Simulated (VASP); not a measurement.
# VRu (Pm-3m) in VASP: a series of runs, part 2 of 2

VASP 6.6.1. The steps go on from the part before.

## 4. Single point, PBE, collinear spin, typed start

This run uses another cell than the first one, of 13.66 Å³/atom, 1.257 times its volume.

Input file INCAR:

```
  PREC = Accurate
  ENCUT = 520
  EDIFF = 1E-7
  ISMEAR = 0
  SIGMA = 0.1
  LREAL = False
  LASPH = True
  NELM = 150
  ALGO = Normal
  ISIF = 2
  LWAVE = False
  LCHARG = False
  ISPIN = 2
  MAGMOM = 0.64 0
  LORBIT = 11
  LMAXMIX = 4
  GGA = PE
  NBANDS = 24
```

Input file KPOINTS:

```
regular mesh
0
Gamma
  14 14 14
```

Input file POSCAR:

```
VRu
1.0
    3.0121580322      0.0000000000      0.0000000000
    0.0000000000      3.0121580322      0.0000000000
    0.0000000000      0.0000000000      3.0121580322
V Ru
1 1
Direct
    0.5000000000      0.5000000000      0.5000000000
    0.0000000000      0.0000000000      0.0000000000
```

Potentials or basis: VASP PAW PBE potentials, release 64 (V_sv, Ru_pv).

Command:

```
$ cat potpaw_PBE.64/V_sv/POTCAR potpaw_PBE.64/Ru_pv/POTCAR > POTCAR
$ mpirun -np 1 vasp_std > vasp.out
```

OUTCAR:

```text
PREC = Accurate
   ENCUT = 520
   EDIFF = 1E-7
   ISMEAR = 0
   LREAL = False
   LASPH = True
   NELM = 150
   ISIF = 2
   ISPIN = 2
   LORBIT = 11
   GGA = PE

 ion  position               nearest neighbor table
   1  0.500  0.500  0.500-   2 2.61   2 2.61   2 2.61   2 2.61   2 2.61   2 2.61   2 2.61   2 2.61

   2  0.000  0.000  0.000-   1 2.61   1 2.61   1 2.61   1 2.61   1 2.61   1 2.61   1 2.61   1 2.61

  LATTYP: Found a simple cubic cell.
 ALAT       =     3.0121580322

  Lattice vectors:

 A1 = (   3.0121580322,   0.0000000000,   0.0000000000)
 A2 = (   0.0000000000,   3.0121580322,   0.0000000000)
 A3 = (   0.0000000000,   0.0000000000,   3.0121580322)

Analysis of symmetry for initial positions (statically):
=====================================================================
 Subroutine PRICEL returns:
 Original cell was already a primitive cell.

 Routine SETGRP: Setting up the symmetry group for a
 simple cubic supercell.

 Subroutine GETGRP returns: Found 48 space group operations
 (whereof 48 operations were pure point group operations)
 out of a pool of 48 trial point group operations.

The static configuration has the point symmetry O_h .

Analysis of symmetry for dynamics (positions and initial velocities):
=====================================================================
 Subroutine PRICEL returns:
 Original cell was already a primitive cell.

 Routine SETGRP: Setting up the symmetry group for a
 simple cubic supercell.

 Subroutine GETGRP returns: Found 48 space group operations
 (whereof 48 operations were pure point group operations)
 out of a pool of 48 trial point group operations.

The dynamic configuration has the point symmetry O_h .

Analysis of structural, dynamic, and magnetic symmetry:
=====================================================================
 Subroutine PRICEL returns:
 Original cell was already a primitive cell.

 Routine SETGRP: Setting up the symmetry group for a
 simple cubic supercell.

 Subroutine GETGRP returns: Found 48 space group operations
 (whereof 48 operations were pure point group operations)
 out of a pool of 48 trial point group operations.

The overall configuration has the point symmetry O_h .

 Subroutine INISYM returns: Found 48 space group operations
 (whereof 48 operations are pure point group operations),
 and found     1 'primitive' translations

----------------------------------------------------------------------------------------

                                     Primitive cell

  volume of cell :      27.3296

  direct lattice vectors                    reciprocal lattice vectors
     3.012158032  0.000000000  0.000000000     0.331987894  0.000000000  0.000000000
     0.000000000  3.012158032  0.000000000     0.000000000  0.331987894  0.000000000
     0.000000000  0.000000000  3.012158032     0.000000000  0.000000000  0.331987894

  length of vectors
     3.012158032  3.012158032  3.012158032     0.331987894  0.331987894  0.331987894

  position of ions in fractional coordinates (direct lattice)
     0.500000000  0.500000000  0.500000000
     0.000000000  0.000000000  0.000000000
[... 69 lines left out ...]
   ISTART =      0    job   : 0-new  1-cont  2-samecut
   ICHARG =      2    charge: 1-file 2-atom 10-const
   ISPIN  =      2    spin polarized calculation?
   LNONCOLLINEAR =      F non collinear calculations
   LSORBIT =      F    spin-orbit coupling
   LASPH  =      T    aspherical Exc in radial PAW
   ENCUT  =  520.0 eV  38.22 Ry    6.18 a.u.   5.60  5.60  5.60*2*pi/ulx,y,z
   NELM   =    150;   NELMIN=  2; NELMDL= -5     # of ELM steps
   EDIFF  = 0.1E-06   stopping-criterion for ELM
   LREAL  =      F    real-space projection
   EDIFFG = 0.1E-05   stopping-criterion for IOM
   NSW    =      0    number of steps for IOM
   IBRION =     -1    ionic relax: 0-MD 1-quasi-New 2-CG
   NFREE  =      0    steps in history (QN), initial steepest desc. (CG)
   ISIF   =      2    stress and relaxation
   ISYM   =      2    0-nonsym 1-usesym 2-fastsym
   POTIM  = 0.5000    time-step for ionic-motion
   TEBEG  =    0.0;   TEEND  =   0.0 temperature during run
   PSTRESS=    0.0 pullay stress
   NELECT =      27.0000    total number of electrons
   NUPDOWN=      -1.0000    fix difference up-down
   EMIN   =  10.00;   EMAX   =-10.00  energy-range for DOS
   EFERMI =   0.00;   METHOD = LEGACY
   ISMEAR =     0;   SIGMA  =   0.10  broadening in eV -4-tet -1-fermi 0-gaus
   EFERMI_NEDOS =   21; number of points for ismear=-14 and -15
   IALGO  =     38    algorithm
   IMIX   =      4    mixing-type and parameters
     AMIX     =   0.40;   BMIX     =  1.00
     AMIX_MAG =   1.60;   BMIX_MAG =  1.00
  volume/ion in A,a.u.               =      13.66        92.21
  Fermi-wavevector in a.u.,A,eV,Ry     =   1.630491  3.081181 36.171088  2.658500
  Thomas-Fermi vector in A             =   2.722783
   LORBIT       =     11    0 simple, 1 ext, 2 COOP (PROOUT), +10 PAW based schemes
   GGA     = PE    functional components
   LHFCALC =     F    Hartree Fock is set to
   AEXX    =    0.0000 exact exchange contribution
   IVDW    =     0    specifies the selected vdW correction
   LEPSILON=     F    determine dielectric tensor
   LRPA    =     F    only Hartree local field effects (RPA)
 spin polarized calculation
 Gauss-broadening in eV      SIGMA  =   0.10
  energy-cutoff  :      520.00
  volume of cell :       27.33
 maximum number of plane-waves:       756
 NGX is ok and might be reduce to    24
   NGX = 11   NGY = 11   NGZ = 11

 number of electron      26.9999991 magnetization       0.0002421

 number of electron      26.9999991 magnetization      -0.0001822

 Free energy of the ion-electron system (eV)
  ---------------------------------------------------
  ext. energy  EPLUGINS =         0.00000000
  ---------------------------------------------------
  free energy    TOTEN  =       -18.67968915 eV

  energy without entropy =      -18.66196114  energy(sigma->0) =      -18.67082514

 E-fermi :  11.8136     XC(G=0): -13.4653

 val. band max:       11.8134194983   @ k =   0.3571   0.0000   0.0000
 cond. band min:      11.8249196644   @ k =   0.3571   0.3571   0.0000
 fundamental gap:      0.0115001661
 Fermi energy:        11.8136459940

 spin component 1

 k-point     1 :       0.0000    0.0000    0.0000
  band No.  band energies     occupation
      1     -53.0795      1.00000
      2     -31.3942      1.00000
      3     -31.3942      1.00000
      4     -31.3942      1.00000
      5     -26.8127      1.00000
      6     -26.8127      1.00000
[... 637 lines left out ...]
     23      26.8123      0.00000
     24      27.8700      0.00000

 [... further k-points ...]

 spin component 2

 k-point     1 :       0.0000    0.0000    0.0000
  band No.  band energies     occupation
      1     -53.0797      1.00000
      2     -31.3942      1.00000
      3     -31.3942      1.00000
      4     -31.3942      1.00000
      5     -26.8129      1.00000
      6     -26.8129      1.00000
[... 637 lines left out ...]
     23      26.8123      0.00000
     24      27.8700      0.00000

 [... further k-points ...]

------------------------ aborting loop because EDIFF is reached ----------------------------------------

  FORCE on cell =-STRESS in cart. coord.  units (eV):
  Direction    XX          YY          ZZ          XY          YZ          ZX
  --------------------------------------------------------------------------------------
  -------------------------------------------------------------------------------------
  Total       -0.2945464     -0.2945464     -0.2945464     -0.0000000     -0.0000000      0.0000000
  in kB      -17.2675619    -17.2675619    -17.2675619     -0.0000000     -0.0000000      0.0000000
  external PRESSURE =     -17.2675619 kB  Pullay stress =       0.0000000 kB

 VOLUME and BASIS-vectors are now :
 -----------------------------------------------------------------------------
  energy-cutoff  :      520.00
  volume of cell :       27.33
      direct lattice vectors                 reciprocal lattice vectors
     3.012158032  0.000000000  0.000000000     0.331987894  0.000000000  0.000000000
     0.000000000  3.012158032  0.000000000     0.000000000  0.331987894  0.000000000
     0.000000000  0.000000000  3.012158032     0.000000000  0.000000000  0.331987894

 POSITION                                       TOTAL-FORCE (eV/Angst)
 -----------------------------------------------------------------------------------
      1.50608      1.50608      1.50608         0.000000      0.000000      0.000000
      0.00000      0.00000      0.00000         0.000000      0.000000      0.000000
 -----------------------------------------------------------------------------------
    total drift:                                0.000000      0.000000     -0.000000

  FREE ENERGIE OF THE ION-ELECTRON SYSTEM (eV)
  ---------------------------------------------------
  free  energy   TOTEN  =       -18.6796891481 eV

  energy  without entropy=      -18.6619611385  energy(sigma->0) =      -18.67082514

 total charge

# of ion       s       p       d       tot
------------------------------------------
    1        2.325   6.251   2.981  11.558
    2        0.407   6.289   5.993  12.689
--------------------------------------------------
tot          2.732  12.541   8.974  24.247

 magnetization (x)

# of ion       s       p       d       tot
------------------------------------------
    1       -0.000  -0.000  -0.000  -0.000
    2        0.000  -0.000   0.000   0.000
--------------------------------------------------
tot         -0.000  -0.000  -0.000  -0.000
```

OSZICAR:

```text
N       E                     dE             d eps       ncg     rms          rms(c)
DAV:   1     0.301896652598E+03    0.30190E+03   -0.15341E+04 11536   0.124E+03
DAV:   2    -0.140668683016E+02   -0.31596E+03   -0.30504E+03 12120   0.412E+02
DAV:   3    -0.212779812009E+02   -0.72111E+01   -0.71767E+01 14216   0.720E+01
[... 13 lines left out ...]
DAV:  17    -0.186796897314E+02   -0.17946E-04   -0.12909E-04 12096   0.773E-02    0.119E-02
DAV:  18    -0.186796924403E+02   -0.27089E-05   -0.74562E-05 13240   0.410E-02    0.117E-02
DAV:  19    -0.186796909479E+02    0.14923E-05   -0.46523E-06 12120   0.146E-02    0.728E-03
DAV:  20    -0.186796890808E+02    0.18672E-05   -0.12375E-05 12928   0.160E-02    0.281E-03
DAV:  21    -0.186796891123E+02   -0.31475E-07   -0.14197E-06 13120   0.507E-03    0.118E-03
DAV:  22    -0.186796891481E+02   -0.35857E-07   -0.98912E-08  5864   0.228E-03
   1 F= -.18679689E+02 E0= -.18670825E+02  d E =-.177280E-01  mag=    -0.0001
```

stdout:

```text
POSCAR found type information on POSCAR V Ru
 POSCAR found :  2 types and       2 ions
 scaLAPACK will be used
 LDA part: xc-table for (Slater+PW92), standard interpolation
 POSCAR, INCAR and KPOINTS ok, starting setup
 FFT: planning ... GRIDC
 FFT: planning ... GRID_SOFT
 FFT: planning ... GRID
 WAVECAR not read
 entering main loop
```

Wall time 91 s (1 thread of Intel Xeon Platinum 8559C (Emerald Rapids), shared host); peak memory 0.24 GiB.

Results:

```
Free energy                                           : -18.6797 eV
Pressure                                              : -1.7 GPa
Band gap on the k mesh                                : none (metal or under the smearing width)
Net moment                                            : 0.00 μB per cell
Valence electrons inside the program's atomic spheres : V 11.56; Ru 12.69
```

Levels at points of the mesh, in eV from the Fermi level:
Spin up:
| k point | band 9 | band 10 | band 11 | band 12 | band 13 | band 14 | band 15 | band 16 | band 17 | band 18 |
| --- | --- | --- | --- | --- | --- | --- | --- | --- | --- | --- |
| (0.00, 0.00, 0.00) | -5.58 | -5.58 | -2.09 | -2.09 | -2.09 | 0.61 | 0.61 | 2.14 | 2.14 | 2.14 |
| (0.50, 0.00, 0.00) | -3.93 | -3.81 | -2.26 | -2.26 | -1.80 | -0.92 | -0.40 | -0.40 | 0.62 | 1.62 |
| (0.50, 0.50, 0.00) | -5.34 | -3.71 | -3.71 | 0.16 | 0.29 | 0.78 | 0.78 | 0.83 | 1.47 | 2.60 |
| (0.50, 0.50, 0.50) | -4.18 | -4.18 | -2.14 | -2.14 | -2.14 | 0.25 | 0.25 | 1.53 | 1.53 | 9.33 |
Spin down:
```csv
k point,band 11,band 12,band 13,band 14,band 15,band 16
"(0.00, 0.00, 0.00)",-2.09,-2.09,-2.09,0.61,0.61,2.14
"(0.50, 0.00, 0.00)",-2.26,-2.26,-1.80,-0.92,-0.40,-0.40
"(0.50, 0.50, 0.00)",-3.71,0.16,0.29,0.78,0.78,0.83
"(0.50, 0.50, 0.50)",-2.14,-2.14,-2.14,0.25,0.25,1.53
```

## 5. Single point, PBE, collinear spin, typed start

This run uses another cell than the first one, of 13.61 Å³/atom, 1.252 times its volume.

Input file INCAR:

```
PREC = Accurate
ENCUT = 520
EDIFF = 1E-6
ISMEAR = 0
SIGMA = 0.1
LREAL = False
LASPH = True
NELM = 150
ALGO = Normal
ISIF = 2
LWAVE = False
LCHARG = False
ISPIN = 2
MAGMOM = 0.3 0
LORBIT = 11
LMAXMIX = 4
GGA = PE
NBANDS = 24
```

Input file KPOINTS:

```
Automatic mesh
0
Gamma
  14 14 14
```

Input file POSCAR:

```
VRu
1.0
    3.0079742355      0.0000000000      0.0000000000
    0.0000000000      3.0079742355      0.0000000000
    0.0000000000      0.0000000000      3.0079742355
V Ru
1 1
Direct
    0.5000000000      0.5000000000      0.5000000000
    0.0000000000      0.0000000000      0.0000000000
```

Command:

```
$ cat potpaw_PBE.64/V_sv/POTCAR potpaw_PBE.64/Ru_pv/POTCAR > POTCAR
$ mpirun -np 1 vasp_std > vasp.out
```

It took 2 min on 1 thread of Intel Xeon Platinum 8259CL at 2.50GHz (Skylake/Cascade Lake), shared host; peak memory 0.24 GiB.

The run converged. Its results:

| Quantity | Value |
| --- | --- |
| Free energy | -18.6805 eV |
| Pressure | -0.6 GPa |
| Band gap on the k mesh | none (metal or under the smearing width) |
| Net moment | 0.00 μB per cell |
| Valence electrons inside the program's atomic spheres | V 11.57; Ru 12.70 |

Levels at points of the mesh, in eV from the Fermi level:
Spin up:
```tsv
k point	band 10	band 11	band 12	band 13	band 14	band 15	band 16	band 17
(0.00, 0.00, 0.00)	-5.61	-2.10	-2.10	-2.10	0.62	0.62	2.15	2.15
(0.50, 0.00, 0.00)	-3.82	-2.27	-2.27	-1.81	-0.93	-0.40	-0.40	0.63
(0.50, 0.50, 0.00)	-3.73	-3.73	0.17	0.29	0.78	0.78	0.83	1.48
(0.50, 0.50, 0.50)	-4.20	-2.15	-2.15	-2.15	0.25	0.25	1.54	1.54
```
Spin down:
```
           k point  band 9  band 10  band 11  band 12  band 13  band 14  band 15  band 16  band 17  band 18
(0.00, 0.00, 0.00)   -5.61    -5.61    -2.10    -2.10    -2.10     0.62     0.62     2.15     2.15     2.15
(0.50, 0.00, 0.00)   -3.96    -3.82    -2.27    -2.27    -1.81    -0.93    -0.40    -0.40     0.63     1.64
(0.50, 0.50, 0.00)   -5.37    -3.73    -3.73     0.17     0.29     0.78     0.78     0.83     1.48     2.61
(0.50, 0.50, 0.50)   -4.20    -4.20    -2.15    -2.15    -2.15     0.25     0.25     1.54     1.54     9.36
```

## 6. The runs side by side

| cell | k mesh | gap on the mesh (eV) | pressure (GPa) | moment (μB) |
| --- | --- | --- | --- | --- |
| Pm-3m, 10.87 Å³/atom | 16 × 16 × 16 | none | 90.8 | 0.00 |
| Pm-3m, 13.39 Å³/atom | 14 × 14 × 14 | none | 3.6 | 0.00 |
| Pm-3m, 13.66 Å³/atom | 14 × 14 × 14 | none | -1.7 | 0.00 |
| Pm-3m, 13.61 Å³/atom | 14 × 14 × 14 | none | -0.6 | 0.00 |

Alike in all rows: task single point; level PBE; potentials or basis VASP PAW PBE potentials, release 64 (V_sv, Ru_pv); spin collinear, typed start; cutoff (eV) 520; smearing gaussian 0.1 eV.

Every run on the cell as given and a fine mesh finds a metal.

Caveats: the pressure on the cell as given is tens of GPa (some runs).

Absolute energies hang on the potentials; compare differences alone.
